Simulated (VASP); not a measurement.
SrTiO$_{3}$ (cubic perovskite): the band gap from VASP (plane waves, PAW) at several levels of theory. Gaps are without spin-orbit coupling. Each level names its cell: its own relaxed one, PBE's, or the starting one. A gap is the smallest over the k-mesh and a band path; hybrids may have named points in place of the path, and GW has the mesh alone. mBJ is a potential without an energy functional, so only the levels count.

```
level                    band gap (eV)  error against measurement (eV)
-----------------------  -------------  ------------------------------
LDA (own cell)                    1.81                           -1.78
PBE (own cell)                    1.80                           -1.78
PBEsol (own cell)                 1.81                           -1.77
RPBE (own cell)                   1.79                           -1.80
AM05 (own cell)                   1.81                           -1.78
PBE-D3(BJ) (own cell)             1.84                           -1.74
PBE-D4 (own cell)                 1.83                           -1.75
optB88-vdW (own cell)             1.83                           -1.76
rev-vdW-DF2 (own cell)            1.82                           -1.77
revTPSS (own cell)                1.92                           -1.67
SCAN (own cell)                   2.27                           -1.32
r2SCAN (own cell)                 2.26                           -1.32
r2SCAN+rVV10 (own cell)           2.27                           -1.31
mBJ (TB09) (PBE cell)             2.74                           -0.85
```

Measured: 3.59 eV (as given by Anna Miglio et al., npj Computational Materials (2020), arXiv:2011.12765; zero-point renormalisation of 336 meV (experimental, the table's column) added back).

The cell of the LDA (own cell) run:

```yaml
crystal:
  lattice:
    - [3.86166, 0.00000, 0.00000]
    - [0.00000, 3.86166, 0.00000]
    - [0.00000, 0.00000, 3.86166]
  atoms:
    - { symbol: Sr, position: [0.00000, 0.00000, 0.00000] }
    - { symbol: Ti, position: [0.50000, 0.50000, 0.50000] }
    - { symbol: O, position: [0.50000, 0.00000, 0.50000] }
    - { symbol: O, position: [0.00000, 0.50000, 0.50000] }
    - { symbol: O, position: [0.50000, 0.50000, 0.00000] }
```

Only levels that ran to the end are used. Left out are those held back, those with too coarse a band path, GW runs whose mesh misses a band edge, hybrids' fits of cells that aren't cubic and levels without matching references; a question may draw on a part of the rest.

The compound is SrTiO3 in the cubic perovskite structure, the ideal cubic form; the compound is cubic at room temperature and distorts (the octahedra rotate) only at low temperature.
